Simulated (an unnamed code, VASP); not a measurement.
## GaGeTeSe in two plane-wave programs

Wanted: the spread between two codes on one cell, functional and k mesh. Of the first pair: The structure shown is the start of the unnamed-code relaxation below; VASP solves that cell, so the two are compared at the walk's first step.

Main program and level: unnamed code; plane waves, with VASP 6.6.1 beside it; PBE.

## (1) Set-up

The cell holds 4 atoms: 1 Te, 1 Se, 1 Ge and 1 Ga. Its edges and angles: a = 4.090 Å, b = 4.090 Å, c = 33.880 Å, α = 90.0°, β = 90.0°, γ = 60.0°. As first built, before any earlier steps moved the atoms or strained the cell (in the runner's words): the Te of the upper face replaced by Se in a single layer of GaGeTe2. Vacuum lies along c. The height across the vacuum is the one that the program set for its solve, not the one typed.

## (2) the unnamed code: relaxation, PBE

The unnamed code runs on its default PAW (the set named soft_2) files.

The two programs are compared at the cell with which this relaxation starts, whose forces are those of its first step.

input.yaml

```yaml
crystal:
  lattice:
    - [4.08971865, 0.0, 0.0]
    - [2.04485932, 3.54180025, 0.0]
    - [0.0, 0.0, 21.20296005]
  atoms:
    - { symbol: Te, position: [0.0, 0.0, 0.38114296] }
    - { symbol: Se, position: [0.0, 0.0, 0.61885704] }
    - { symbol: Ge, position: [0.66666667, 0.66666667, 0.55890012] }
    - { symbol: Ga, position: [0.66666667, 0.66666667, 0.43871489] }
  periodic: [true, true, false]
kpoints:
  mp_grid: { grid: [8, 8, 1] }
scf:
  occupations: { method: fermi_dirac, width: 0.05 }
hamiltonian:
  xc: pbe
  pseudopotentials: { kind: paw }
output:
  forces: true
  stress: true
relax:
  f_tol: 0.02
  max_steps: 50
  cell: {}
```

Command:

```bash
dft run input.yaml --threads 4 --pin off --max-ram 8192MiB --backend cpu --events-out ev --progress --plain --runs-dir out
```

Numbers of over 12 decimals in the logs are rounded to 6 here.

Log:

```text
Warning: crystal.periodic: the lattice vector that does not repeat stood 0.000° off the slab's normal, 21.203 Å along it as the deck builds it. The run solves the slab on a vector along the normal, 33.880 Å long, with every atom where it was (on the deck's vector they left 16.16 Å outside them, and the widest stretch free of ions among them is 2.55 Å). A fractional position that the run reports is one of the run's ce [...]
crystal.periodic: the lattice vector that does not repeat stood 0.000° off the slab's normal, 21.203 Å along it as the deck builds it. The run solves the slab on a vector along the normal, 33.880 Å long, with every atom where it was (on the deck's vector they left 16.16 Å outside them, and the widest stretch free of ions among them is 2.55 Å). A fractional position that the run reports is one of the run's cell, which [...]
Engine: dft, x86_64-unknown-linux-gnu
Pseudopotentials: kind: paw
Pseudopotential: Te, paw, valence charge 16, recommended cutoff 420 eV (normal), Te.paw
Pseudopotential: Se, paw, valence charge 16, recommended cutoff 420 eV (normal), Se.paw
Pseudopotential: Ge, paw, valence charge 14, recommended cutoff 420 eV (normal), Ge.paw
Pseudopotential: Ga, paw, valence charge 13, recommended cutoff 420 eV (normal), Ga.paw
Functional definition: PBE
  parameter kappa = 0.804
  parameter beta = 0.066725
  exchange = pbe_x(kappa = kappa, mu = beta*pi^2/3)
  correlation = pbe_c(beta = beta)
Crystal: 4 atoms, lattice volume = 490.758 Å³
Basis set: ecut = 420 eV, 9533 PW (Γ), exchange–correlation on 60×60×480 points (8 copies of the dense FFT grid, shifted against one another)
Bands: 36, of which v1, the nominal top of the filled ones, is band 30 counted from 1 (29 counted from 0)
Symmetry: 6 space group operations
Space group: P3m1 (ITA 156), of the structure as read, at distance tolerance 7.9e-5 Å
k-points: 10 of 64 (time reversal used)
Non-local potential: Te, projectors of the file, l = 0: 2, l = 1: 2, l = 2: 2, l = 3: 2
Non-local potential: Se, projectors of the file, l = 0: 2, l = 1: 2, l = 2: 3, l = 3: 1
Non-local potential: Ge, projectors of the file, l = 0: 2, l = 1: 2, l = 2: 3, l = 3: 1
Non-local potential: Ga, projectors of the file, l = 0: 2, l = 1: 2, l = 2: 3, l = 3: 1
PAW form: soft (Blöchl's): semilocal exchange-correlation on the pseudo side does not see the compensation charge
PAW one-centre angular grid: Te, 590 points (default); XC on 64 Gauss nodes
PAW one-centre angular grid: Se, 590 points (default); XC on 64 Gauss nodes
PAW one-centre angular grid: Ge, 590 points (default); XC on 64 Gauss nodes
PAW one-centre angular grid: Ga, 590 points (default); XC on 64 Gauss nodes
[...]
SCF iter   2: F=—  HF=-20527.657471 eV  |F-HF|=—  |Δ(HF+E_count)|=   2.34e-4  Δρ=2.36e-4  dr2=3.64e-4  ethr=4.28e-6  ⟨swp⟩=2.8  Hψ=736  notcnv=0
SCF iter   3: F=—  HF=-20527.657459 eV  |F-HF|=—  |Δ(HF+E_count)|=   1.16e-5  Δρ=1.36e-4  dr2=1.35e-4  ethr=6.17e-7  ⟨swp⟩=2.8  Hψ=661  notcnv=0
SCF iter   4: F=—  HF=-20527.657420 eV  |F-HF|=—  |Δ(HF+E_count)|=   3.96e-5  Δρ=5.51e-5  dr2=1.91e-5  ethr=2.28e-7  ⟨swp⟩=3.0  Hψ=638  notcnv=0
SCF iter   5: F=—  HF=-20527.657417 eV  |F-HF|=—  |Δ(HF+E_count)|=   2.55e-6  Δρ=2.95e-5  dr2=5.60e-6  ethr=3.24e-8  ⟨swp⟩=2.8  Hψ=562  notcnv=0
SCF iter   6: F=—  HF=-20527.657416 eV  |F-HF|=—  |Δ(HF+E_count)|=   1.42e-6  Δρ=8.92e-6  dr2=5.53e-7  ethr=9.49e-9  ⟨swp⟩=2.9  Hψ=630  notcnv=0
SCF iter   7: F=-20527.657416 eV  HF=-20527.657416 eV  |F-HF|=8.32e-8  |Δ(HF+E_count)|=   3.05e-8  Δρ=2.80e-6  dr2=5.48e-8  ethr=6.78e-10  ⟨swp⟩=6.4  Hψ=1400  notcnv=0
SCF 4 converged in 7 iterations: F = -20527.657416 eV  dr2 = 5.48e-8
relax step   4: F+E_penalty+E_count = -20527.65741578 eV  Δ(F+E_penalty+E_count) = -7.593e-3 eV  max|allowed force component| = 1.025e-1 eV/Å  Δτ_max = 0.0427 Å  P = +0.235 N/m  Ω = 508.968 Å³  energy of the carried Pulay correction = -5.922e-4 eV  fix = [c, alpha, beta]  reactions: c +0.000 N/m  (7 SCF iters, dr2 threshold 4.00e-7 eV, accepted)
[...]
relax step   5: F+E_penalty+E_count = -20527.65856371 eV  Δ(F+E_penalty+E_count) = -1.148e-3 eV  max|allowed force component| = 2.215e-2 eV/Å  Δτ_max = 0.0184 Å  P = +0.026 N/m  Ω = 512.300 Å³  energy of the carried Pulay correction = -6.982e-4 eV  fix = [c, alpha, beta]  reactions: c +0.000 N/m  (6 SCF iters, dr2 threshold 4.00e-7 eV, accepted)
[...]
relax step   6: F+E_penalty+E_count = -20527.65858722 eV  Δ(F+E_penalty+E_count) = -2.351e-5 eV  max|allowed force component| = 5.625e-4 eV/Å  Δτ_max = 0.0015 Å  P = +0.004 N/m  Ω = 512.381 Å³  energy of the carried Pulay correction = -7.008e-4 eV  fix = [c, alpha, beta]  reactions: c +0.000 N/m  (5 SCF iters, dr2 threshold 3.07e-8 eV, accepted)
[...]
relax step   7: F+E_penalty+E_count = -20527.65929433 eV  Δ(F+E_penalty+E_count) = -7.071e-4 eV  max|allowed force component| = 5.578e-4 eV/Å  Δτ_max = 0.0000 Å  P = +0.004 N/m  Ω = 512.381 Å³  fix = [c, alpha, beta]  reactions: c +0.000 N/m  stress off target by 3.72e-3 N/m on what of the cell is left free  SCF on the basis re-selected at this cell (its energy is not comparable with the rows above)  (9 SCF iters)
basis re-selected at this cell: Δ(F+E_penalty+E_count) = -7.071e-4 eV, ΔP = +0.000 N/m vs the last step (what re-selecting the basis moved, of the pressure what is left beyond the Pulay correction that the steps carried, after the strain that the cell walked since its last selection, with what the two solves' SCF thresholds leave and, on support functions, any second-order correction that the steps lacked; it is no m [...]
SCF converged after 9 iterations
Free energy (F): -20527.659294 eV
Harris-Foulkes:  -20527.659294 eV  (|F-HF|=5.03e-9)
Internal energy: -20527.642031 eV  (E = F + TS)
E sigma→0 (E₀):  -20527.650663 eV
Entropy (-TS):   -0.017263 eV (-4.316 meV/atom)
Fermi energy:    -4.490171 eV
--- Per-component energies (eV) ---
  E_band       = -1635.401397
  E_kinetic    = 521.578521
  E_local      = -137741.375029  (includes V_loc(G=0)·N_el)
  E_nonlocal   = -65.488044
  E_hartree    = 68425.380772
  E_xc         = -370.979544
  E_vxc        = -321.604254  (∫ρ·V_xc dr)
  E_paw        = -10578.997497  (= ΣΔE_a)
  E_vpaw       = -879.273514  (= ΣTr[D̂ρ^β])
  E_aug_tail   = -0.000595  (compensation charges beyond the density's cutoff)
  E_ewald      = 59282.239386
  E_smearing   = -0.017263  (= −TS)
  E_closure    = -0.000000  (closes the sum)
  Σ components = -20527.659294   (vs F -20527.659294, Δ=0.00e0)
--- Forces (eV/Å), atoms counted from 1 ---
  atom   1  Te     0.00000000     0.00000000    -0.00055778
  atom   2  Se    -0.00000000     0.00000000     0.00034681
  atom   3  Ge     0.00000000    -0.00000000    -0.00030661
  atom   4  Ga    -0.00000000     0.00000000     0.00051762
  max |Σ_I F_I| component: 2.63e-8 eV/Å
--- 2D stress c σ (N/m, compression-positive) ---
        0.003717      -0.000000      -0.000000
       -0.000000       0.003717      -0.000000
       -0.000000      -0.000000       0.000000
  P = ½ c Tr σ = 0.0037 N/m
--- Relaxed structure (6 steps of the walk, 6 accepted, 1 SCFs on fresh bases) ---
  F+E_penalty+E_count = -20527.65929433 eV   max|allowed force component| = 5.578e-4 eV/Å   (the final SCF, on the basis selected at the relaxed cell)
  cell:  # Å, volume = 512.3814 Å³
    - [4.178848, 2.949663752118042e-9, 0]
    - [2.089424, 3.618988, 0]
    - [0, 0, 33.880484]
  atoms:
    - { symbol: Te, position: [3.7685461601142456e-17, -8.573831022640664e-18, 0.240737] }
    - { symbol: Se, position: [3.435794001922516e-17, -1.1901352604557974e-17, 0.378649] }
    - { symbol: Ge, position: [0.666667, 0.666667, 0.352887] }
    - { symbol: Ga, position: [0.666667, 0.666667, 0.277867] }
```

Run time: 22 s. Hardware: 4 threads of Intel Xeon Platinum 8488C (Sapphire Rapids), shared host; peak memory 0.96 GiB.

The column dr2 measures how far the density is from self-consistency, as an energy; F and HF (Harris–Foulkes) agree once it is small.

## (3) VASP: single point, PBE, start cell, pair 1

The same cell, functional, mesh and smearing now go to VASP, with its own data sets.

Lines of VASP's logs that name or quote its potential files are left out.

INCAR

```
SYSTEM = GaGeTeSe
PREC = Accurate
ENCUT = 410
EDIFF = 1E-06
NELM = 120
ISMEAR = -1
SIGMA = 0.05
LREAL = .FALSE.
ALGO = Normal
GGA = PE
NBANDS = 25
LORBIT = 11
LWAVE = .FALSE.
LCHARG = .FALSE.
ISIF = 2
LDIPOL = .TRUE.
IDIPOL = 3
DIPOL = 0.5 0.5 0.313
LVHAR = .TRUE.
LASPH = .TRUE.
GGA_COMPAT = .FALSE.
NELMDL = -8
```

POSCAR

```
GaGeTeSe
1.0
    4.0897190000      0.0000000000      0.0000000000
    2.0448590000      3.5418000000      0.0000000000
    0.0000000000      0.0000000000     33.8804840000
Te Se Ge Ga
1 1 1 1
Direct
    0.0000000000      0.0000000000      0.2385254886
    0.0000000000      0.0000000000      0.3872908368
    0.6666667482      0.6666666667      0.3497688227
    0.6666667482      0.6666666667      0.2745549326
```

KPOINTS

```
Automatic mesh
0
Gamma
8 8 1
0 0 0
```

PAW data sets: Te, Se, Ge_d and Ga_d (PBE family, release 64).

Command:

```bash
mpirun -np 1 vasp_std
```

Log:

```text
[banner, memory and clock lines left out]
running    1 mpi-ranks, on    1 nodes
 distrk:  each k-point on    1 cores,    1 groups
 distr:  one band on    1 cores,    1 groups

 POSCAR found type information on POSCAR TeSeGeGa
 POSCAR found :  4 types and       4 ions
 LDA part: xc-table for (Slater+PW92), standard interpolation
 POSCAR, INCAR and KPOINTS ok, starting setup
 FFT: planning ... GRIDC
 FFT: planning ... GRID_SOFT
 FFT: planning ... GRID
 WAVECAR not read
 entering main loop
       N       E                     dE             d eps       ncg     rms          rms(c)
DAV:   1     0.240422788694E+03    0.24042E+03   -0.15159E+04   580   0.118E+03
DAV:   2     0.168519100991E+02   -0.22357E+03   -0.22041E+03   629   0.251E+02
DAV:   3    -0.132534366079E+02   -0.30105E+02   -0.29833E+02   708   0.107E+02
DAV:   4    -0.145692656405E+02   -0.13158E+01   -0.13029E+01   644   0.263E+01
DAV:   5    -0.146113976589E+02   -0.42132E-01   -0.42123E-01   800   0.437E+00
DAV:   6    -0.146125545142E+02   -0.11569E-02   -0.11568E-02   735   0.547E-01
DAV:   7    -0.146125763962E+02   -0.21882E-04   -0.21881E-04   783   0.878E-02
DAV:   8    -0.146125772730E+02   -0.87680E-06   -0.87659E-06   743   0.167E-02    0.623E+00
DAV:   9    -0.144885640702E+02    0.12401E+00   -0.53188E-01   727   0.499E+00    0.379E+00
DAV:  10    -0.144900390312E+02   -0.14750E-02   -0.66955E-01   609   0.349E+00    0.779E-01
DAV:  11    -0.144640286541E+02    0.26010E-01   -0.32039E-01   630   0.217E+00    0.348E-01
DAV:  12    -0.144650290790E+02   -0.10004E-02   -0.15344E-02   583   0.650E-01    0.199E-01
DAV:  13    -0.144646939855E+02    0.33509E-03   -0.37856E-03   613   0.277E-01    0.707E-02
DAV:  14    -0.144648352725E+02   -0.14129E-03   -0.72205E-04   575   0.162E-01    0.364E-02
DAV:  15    -0.144649059144E+02   -0.70642E-04   -0.76236E-05   630   0.665E-02    0.189E-02
DAV:  16    -0.144649618243E+02   -0.55910E-04   -0.31777E-05   558   0.298E-02    0.846E-03
DAV:  17    -0.144650099147E+02   -0.48090E-04   -0.13900E-05   478   0.165E-02    0.406E-03
DAV:  18    -0.144650747249E+02   -0.64810E-04   -0.64818E-06   476   0.907E-03    0.240E-03
DAV:  19    -0.144651172035E+02   -0.42479E-04   -0.16727E-06   469   0.442E-03    0.146E-03
DAV:  20    -0.144651658080E+02   -0.48604E-04   -0.57936E-06   458   0.557E-03    0.978E-04
DAV:  21    -0.144651775109E+02   -0.11703E-04   -0.42883E-07   456   0.328E-03    0.634E-04
DAV:  22    -0.144651826512E+02   -0.51403E-05   -0.19482E-07   431   0.194E-03    0.324E-04
DAV:  23    -0.144651868452E+02   -0.41939E-05   -0.10141E-07   405   0.130E-03    0.349E-04
DAV:  24    -0.144651872089E+02   -0.36369E-06   -0.12161E-08   367   0.700E-04
   1 F= -.14465187E+02 E0= -.14457906E+02  d E =-.145625E-01
```

(Continued in part 2 of 2.)

[Lines on the potential files, build, host, timing and source positions are cut from VASP's logs without a mark.]

[Logs are printed without paths, hosts, clocks, repeated set-up lines and the standing remarks that a program may print on its own settings, such as how far it seeks lower states.]

[Hosts, paths, dates, database ids (printed as entryN), source tags and the programs' standing remarks are cut or masked in the printed files.]

[VASP runs that did not converge can be left out without a line of their own.]
